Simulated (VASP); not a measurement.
# TcB (P6_3/mmc) in VASP: single point with PBEsol

Aim: the single point of TcB with PBEsol.

All numbers are computed with VASP 6.6.1; they aren't measurements. Logs are shortened: lines on timing, memory, paths and dates and some standing lists are left out, and cuts for length are marked.

## (1) The cell of the first run

Symmetry: P6_3/mmc, No. 194, hexagonal system. The conventional cell has a = 2.875 Å, b = 2.875 Å, c = 5.946 Å, α = 90.00°, β = 90.00°, γ = 120.00°. Within 3.0 Å of Tc (site symmetry -3m) lie 6 B at 2.23 Å and 8 Tc at 2.88 to 2.97 Å. Within 2.9 Å of B (site symmetry -6m2) lie 6 Tc at 2.23 Å and 6 B at 2.88 Å.

## (2) Single point, PBEsol

Input file INCAR:

```
PREC     = Accurate       # precision mode
ENCUT    = 500            # plane-wave cutoff, eV
EDIFF    = 1E-6           # SCF threshold, eV
ISMEAR   = -1             # smearing method
SIGMA    = 0.05           # smearing width, eV
LREAL    = F              # projectors in reciprocal space
LASPH    = T              # aspherical terms in the spheres
NELM     = 120            # most SCF steps
ALGO     = Normal         # electronic algorithm
ISIF     = 2              # what is computed and relaxed
LWAVE    = F              # write WAVECAR
LCHARG   = T              # write CHGCAR
GGA      = PS             # functional
LELF     = T              # ELF
LVHAR    = T            
NBANDS   = 24             # bands
GGA_COMPAT= F
```

Input file KPOINTS:

```
Automatic mesh
0
Gamma
  19 19 8
```

Input file POSCAR:

```
TcB
1.0
    2.8754320000      0.0000000000      0.0000000000
   -1.4377160000      2.4901971589      0.0000000000
    0.0000000000      0.0000000000      5.9458570000
Tc B
2 2
Direct
    0.0000000000      0.0000000000      0.0000000000
    0.0000000000      0.0000000000      0.5000000000
    0.6666666667      0.3333333333      0.7500000000
    0.3333333333      0.6666666667      0.2500000000
```

Potentials or basis: VASP PAW PBE potentials, release 64 (Tc_pv, B).

Command:

```
$ cat potpaw_PBE.64/Tc_pv/POTCAR potpaw_PBE.64/B/POTCAR > POTCAR
$ mpirun -np 1 vasp_std > vasp.out
```

OUTCAR:

```text
PREC = Accurate
   ENCUT = 500
   EDIFF = 1E-6
   ISMEAR = -1
   LREAL = F
   LASPH = T
   NELM = 120
   ISIF = 2
   GGA = PS

 ion  position               nearest neighbor table
   1  0.000  0.000  0.000-   3 2.23   4 2.23   3 2.23   4 2.23   3 2.23   4 2.23   2 2.97   2 2.97

   2  0.000  0.000  0.500-   3 2.23   4 2.23   3 2.23   4 2.23   3 2.23   4 2.23   1 2.97   1 2.97

   3  0.667  0.333  0.750-   1 2.23   2 2.23   1 2.23   2 2.23   1 2.23   2 2.23
   4  0.333  0.667  0.250-   1 2.23   2 2.23   1 2.23   2 2.23   1 2.23   2 2.23

  LATTYP: Found a hexagonal cell.
 ALAT       =     2.8754320000
 C/A-ratio  =     2.0678134625

  Lattice vectors:

 A1 = (   2.8754320000,   0.0000000000,   0.0000000000)
 A2 = (  -1.4377160000,   2.4901971589,   0.0000000000)
 A3 = (   0.0000000000,   0.0000000000,   5.9458570000)

Analysis of symmetry for initial positions (statically):
=====================================================================
 Subroutine PRICEL returns:
 Original cell was already a primitive cell.

 Routine SETGRP: Setting up the symmetry group for a
 hexagonal supercell.

 Subroutine GETGRP returns: Found 24 space group operations
 (whereof 12 operations were pure point group operations)
 out of a pool of 24 trial point group operations.

The static configuration has the point symmetry D_3d.
 The point group associated with its full space group is D_6h.

Analysis of symmetry for dynamics (positions and initial velocities):
=====================================================================
 Subroutine PRICEL returns:
 Original cell was already a primitive cell.

 Routine SETGRP: Setting up the symmetry group for a
 hexagonal supercell.

 Subroutine GETGRP returns: Found 24 space group operations
 (whereof 12 operations were pure point group operations)
 out of a pool of 24 trial point group operations.

The dynamic configuration has the point symmetry D_3d.
 The point group associated with its full space group is D_6h.

 Subroutine INISYM returns: Found 24 space group operations
 (whereof 12 operations are pure point group operations),
 and found     1 'primitive' translations

----------------------------------------------------------------------------------------

                                     Primitive cell

  volume of cell :      42.5747

  direct lattice vectors                    reciprocal lattice vectors
     2.875432000  0.000000000  0.000000000     0.347773830  0.200787314  0.000000000
    -1.437716000  2.490197159  0.000000000     0.000000000  0.401574629  0.000000000
     0.000000000  0.000000000  5.945857000     0.000000000  0.000000000  0.168184334

  length of vectors
     2.875432000  2.875432000  5.945857000     0.401574629  0.401574629  0.168184334

  position of ions in fractional coordinates (direct lattice)
     0.000000000  0.000000000  0.000000000
     0.000000000  0.000000000  0.500000000
     0.666666667  0.333333333  0.750000000
     0.333333333  0.666666667  0.250000000

  ion indices of the primitive-cell ions
   primitive index   ion index
                 1           1
                 2           2
                 3           3
                 4           4

----------------------------------------------------------------------------------------

 KPOINTS: Automatic mesh

Automatic generation of k-mesh.
 Grid dimensions read from file:
 generate k-points for:   19   19    8

 Generating k-lattice:

  Cartesian coordinates                     Fractional coordinates (reciprocal lattice)
     0.018303886  0.010567753  0.000000000     0.052631579 -0.000000000  0.000000000
     0.000000000  0.021135507  0.000000000     0.000000000  0.052631579  0.000000000
     0.000000000  0.000000000  0.021023042     0.000000000  0.000000000  0.125000000

  Length of vectors
     0.021135507  0.021135507  0.021023042

  Shift w.r.t. Gamma in fractional coordinates (k-lattice)
     0.000000000  0.000000000  0.000000000

 Subroutine IBZKPT returns following result:
 ===========================================

 Found    200 irreducible k-points:

 Following reciprocal coordinates:
            Coordinates               Weight
  0.000000  0.000000  0.000000      1.000000
  0.052632  0.000000  0.000000      6.000000
  0.105263  0.000000  0.000000      6.000000
  0.157895  0.000000  0.000000      6.000000
  0.210526  0.000000  0.000000      6.000000
  0.263158  0.000000  0.000000      6.000000
[... 16 lines left out ...]
  0.263158  0.105263  0.000000     12.000000
  0.315789  0.105263  0.000000     12.000000
 [... further k-points ...]
   k-points           NKPTS =    200   k-points in BZ     NKDIM =    200   number of bands    NBANDS=     24
   number of dos      NEDOS =    301   number of ions     NIONS =      4
   total plane-waves  NPLWV =  27648
   dimension x,y,z NGX =    24 NGY =   24 NGZ =   48
   dimension x,y,z NGXF=    48 NGYF=   48 NGZF=   96
   ions per type =               2   2
   NGX,Y,Z   is equivalent  to a cutoff of  13.88, 13.88, 13.42 a.u.
   NGXF,Y,Z  is equivalent  to a cutoff of  27.75, 27.75, 26.84 a.u.
 SYSTEM =  unknown system
   PREC   = accura    normal or accurate (medium, high low for compatibility)
   ISTART =      0    job   : 0-new  1-cont  2-samecut
   ICHARG =      2    charge: 1-file 2-atom 10-const
   ISPIN  =      1    spin polarized calculation?
   LNONCOLLINEAR =      F non collinear calculations
   LSORBIT =      F    spin-orbit coupling
   LASPH  =      T    aspherical Exc in radial PAW
   ENCUT  =  500.0 eV  36.75 Ry    6.06 a.u.   5.24  5.24 10.84*2*pi/ulx,y,z
   NELM   =    120;   NELMIN=  2; NELMDL= -5     # of ELM steps
   EDIFF  = 0.1E-05   stopping-criterion for ELM
   LREAL  =      F    real-space projection
[... 7 lines left out ...]
   TEBEG  =    0.0;   TEEND  =   0.0 temperature during run
   PSTRESS=    0.0 pullay stress
   NELECT =      32.0000    total number of electrons
   NUPDOWN=      -1.0000    fix difference up-down
   EMIN   =  10.00;   EMAX   =-10.00  energy-range for DOS
   EFERMI =   0.00;   METHOD = LEGACY
   ISMEAR =    -1;   SIGMA  =   0.05  broadening in eV -4-tet -1-fermi 0-gaus
   EFERMI_NEDOS =   21; number of points for ismear=-14 and -15
   IALGO  =     38    algorithm
   IMIX   =      4    mixing-type and parameters
     AMIX     =   0.40;   BMIX     =  1.00
     AMIX_MAG =   1.60;   BMIX_MAG =  1.00
  volume/ion in A,a.u.               =      10.64        71.83
  Fermi-wavevector in a.u.,A,eV,Ry     =   1.488473  2.812807 30.144427  2.215553
  Thomas-Fermi vector in A             =   2.601504
   LORBIT       =      0    0 simple, 1 ext, 2 COOP (PROOUT), +10 PAW based schemes
   GGA     = PS    functional components
   LHFCALC =     F    Hartree Fock is set to
   AEXX    =    0.0000 exact exchange contribution
   IVDW    =     0    specifies the selected vdW correction
   LEPSILON=     F    determine dielectric tensor
   LRPA    =     F    only Hartree local field effects (RPA)
 non-spin polarized calculation
  energy-cutoff  :      500.00
  volume of cell :       42.57
 maximum number of plane-waves:      1096
 NGX is ok and might be reduce to    24
   NGX = 11   NGY = 11   NGZ = 21

 number of electron      32.0000000 magnetization

 Free energy of the ion-electron system (eV)
  ---------------------------------------------------
  ext. energy  EPLUGINS =         0.00000000
  ---------------------------------------------------
  free energy    TOTEN  =       -37.59269800 eV

  energy without entropy =      -37.57816967  energy(sigma->0) =      -37.58543383

 E-fermi :  10.2925     XC(G=0): -13.3491

 val. band max:       10.2914244668   @ k =   0.2105   0.1579   0.1250
 cond. band min:      10.2962509505   @ k =   0.3684   0.2105   0.0000
 fundamental gap:      0.0048264838
 Fermi energy:        10.2924716713

 k-point     1 :       0.0000    0.0000    0.0000
  band No.  band energies     occupation
      1     -28.5501      2.00000
      2     -28.2025      2.00000
      3     -28.1346      2.00000
      4     -28.1346      2.00000
      5     -28.1058      2.00000
      6     -28.1058      2.00000
[... 16 lines left out ...]
     23      19.7687      0.00000
     24      19.7687      0.00000

 k-point     2 :       0.0526    0.0000    0.0000
  band No.  band energies     occupation
      1     -28.5469      2.00000
      2     -28.1999      2.00000
      3     -28.1524      2.00000
      4     -28.1387      2.00000
      5     -28.1230      2.00000
      6     -28.1097      2.00000
[... 16 lines left out ...]
     23      19.5748      0.00000
     24      19.6742      0.00000

 k-point     3 :       0.1053    0.0000    0.0000
  band No.  band energies     occupation
      1     -28.5377      2.00000
      2     -28.2037      2.00000
      3     -28.1928      2.00000
      4     -28.1729      2.00000
      5     -28.1507      2.00000
      6     -28.1212      2.00000
[... 16 lines left out ...]
     23      19.1287      0.00000
     24      19.4607      0.00000

 k-point     4 :       0.1579    0.0000    0.0000
  band No.  band energies     occupation
      1     -28.5237      2.00000
      2     -28.2823      2.00000
      3     -28.2494      2.00000
      4     -28.1816      2.00000
      5     -28.1690      2.00000
      6     -28.1388      2.00000
[... 16 lines left out ...]
     23      18.5926      0.00000
     24      19.2754      0.00000

 k-point     5 :       0.2105    0.0000    0.0000
  band No.  band energies     occupation
      1     -28.5061      2.00000
      2     -28.3791      2.00000
      3     -28.3435      2.00000
      4     -28.1919      2.00000
      5     -28.1678      2.00000
      6     -28.1608      2.00000
[... 451 lines left out ...]
 k-point    22 :       0.2105    0.1053    0.0000
  band No.  band energies     occupation
      1     -28.4966      2.00000
      2     -28.4809      2.00000
      3     -28.4578      2.00000
      4     -28.2431      2.00000
      5     -28.2106      2.00000
      6     -28.1480      2.00000
[... 16 lines left out ...]
     23      17.8446      0.00000
     24      19.1375      0.00000

 k-point    23 :       0.2632    0.1053    0.0000
  band No.  band energies     occupation
      1     -28.5841      2.00000
      2     -28.5431      2.00000
      3     -28.4631      2.00000
      4     -28.2728      2.00000
      5     -28.2392      2.00000
      6     -28.1341      2.00000
[... 16 lines left out ...]
     23      17.9837      0.00000
     24      19.3218      0.00000

 k-point    24 :       0.3158    0.1053    0.0000
  band No.  band energies     occupation
      1     -28.6590      2.00000
      2     -28.6161      2.00000
      3     -28.4477      2.00000
      4     -28.2984      2.00000
      5     -28.2639      2.00000
      6     -28.1220      2.00000
[... 16 lines left out ...]
     23      18.5712      0.00000
     24      19.3996      0.00000

 [... further k-points ...]
[... 5 lines left out ...]
  --------------------------------------------------------------------------------------
  -------------------------------------------------------------------------------------
  Total       -2.4719574     -2.4719574     -2.4537057      0.0000000      0.0000000      0.0000000
  in kB      -93.0251278    -93.0251278    -92.3382769      0.0000000      0.0000000      0.0000000
  external PRESSURE =     -92.7961775 kB  Pullay stress =       0.0000000 kB

 VOLUME and BASIS-vectors are now :
 -----------------------------------------------------------------------------
  energy-cutoff  :      500.00
  volume of cell :       42.57
      direct lattice vectors                 reciprocal lattice vectors
     2.875432000  0.000000000  0.000000000     0.347773830  0.200787314  0.000000000
    -1.437716000  2.490197159  0.000000000     0.000000000  0.401574629  0.000000000
     0.000000000  0.000000000  5.945857000     0.000000000  0.000000000  0.168184334

 POSITION                                       TOTAL-FORCE (eV/Angst)
 -----------------------------------------------------------------------------------
      0.00000      0.00000      0.00000        -0.000000      0.000000      0.000000
      0.00000      0.00000      2.97293        -0.000000      0.000000      0.000000
      1.43772      0.83007      4.45939         0.000000      0.000000      0.000000
     -0.00000      1.66013      1.48646        -0.000000     -0.000000      0.000000
 -----------------------------------------------------------------------------------
    total drift:                               -0.000000      0.000000      0.000000

  FREE ENERGIE OF THE ION-ELECTRON SYSTEM (eV)
  ---------------------------------------------------
  free  energy   TOTEN  =       -37.5926979998 eV

  energy  without entropy=      -37.5781696695  energy(sigma->0) =      -37.58543383
```

Wall time 2.3 min (1 thread of AMD EPYC 7R13 (Zen 3), shared host); peak memory 0.26 GiB.

What came out:

| Item | Value |
| --- | --- |
| Free energy | -37.5927 eV |
| Pressure | -9.3 GPa |
| Band gap on the k mesh | zero (bands 16 and 17 overlap by 1.19 eV) |

Levels at points of the mesh, in eV from the Fermi level:
| k point | band 12 | band 13 | band 14 | band 15 | band 16 | band 17 | band 18 | band 19 | band 20 | band 21 |
| --- | --- | --- | --- | --- | --- | --- | --- | --- | --- | --- |
| (0.00, 0.00, 0.00) | -2.68 | -1.35 | -1.35 | -0.45 | -0.45 | 1.27 | 1.27 | 1.74 | 2.12 | 4.99 |
| (0.00, 0.00, 0.50) | -2.07 | -2.07 | -2.07 | 0.20 | 0.20 | 0.20 | 0.20 | 1.50 | 1.50 | 7.28 |

Caveat: the cell stands under tension; the PAW data sets were made with another functional, which shifts forces and pressure a little.
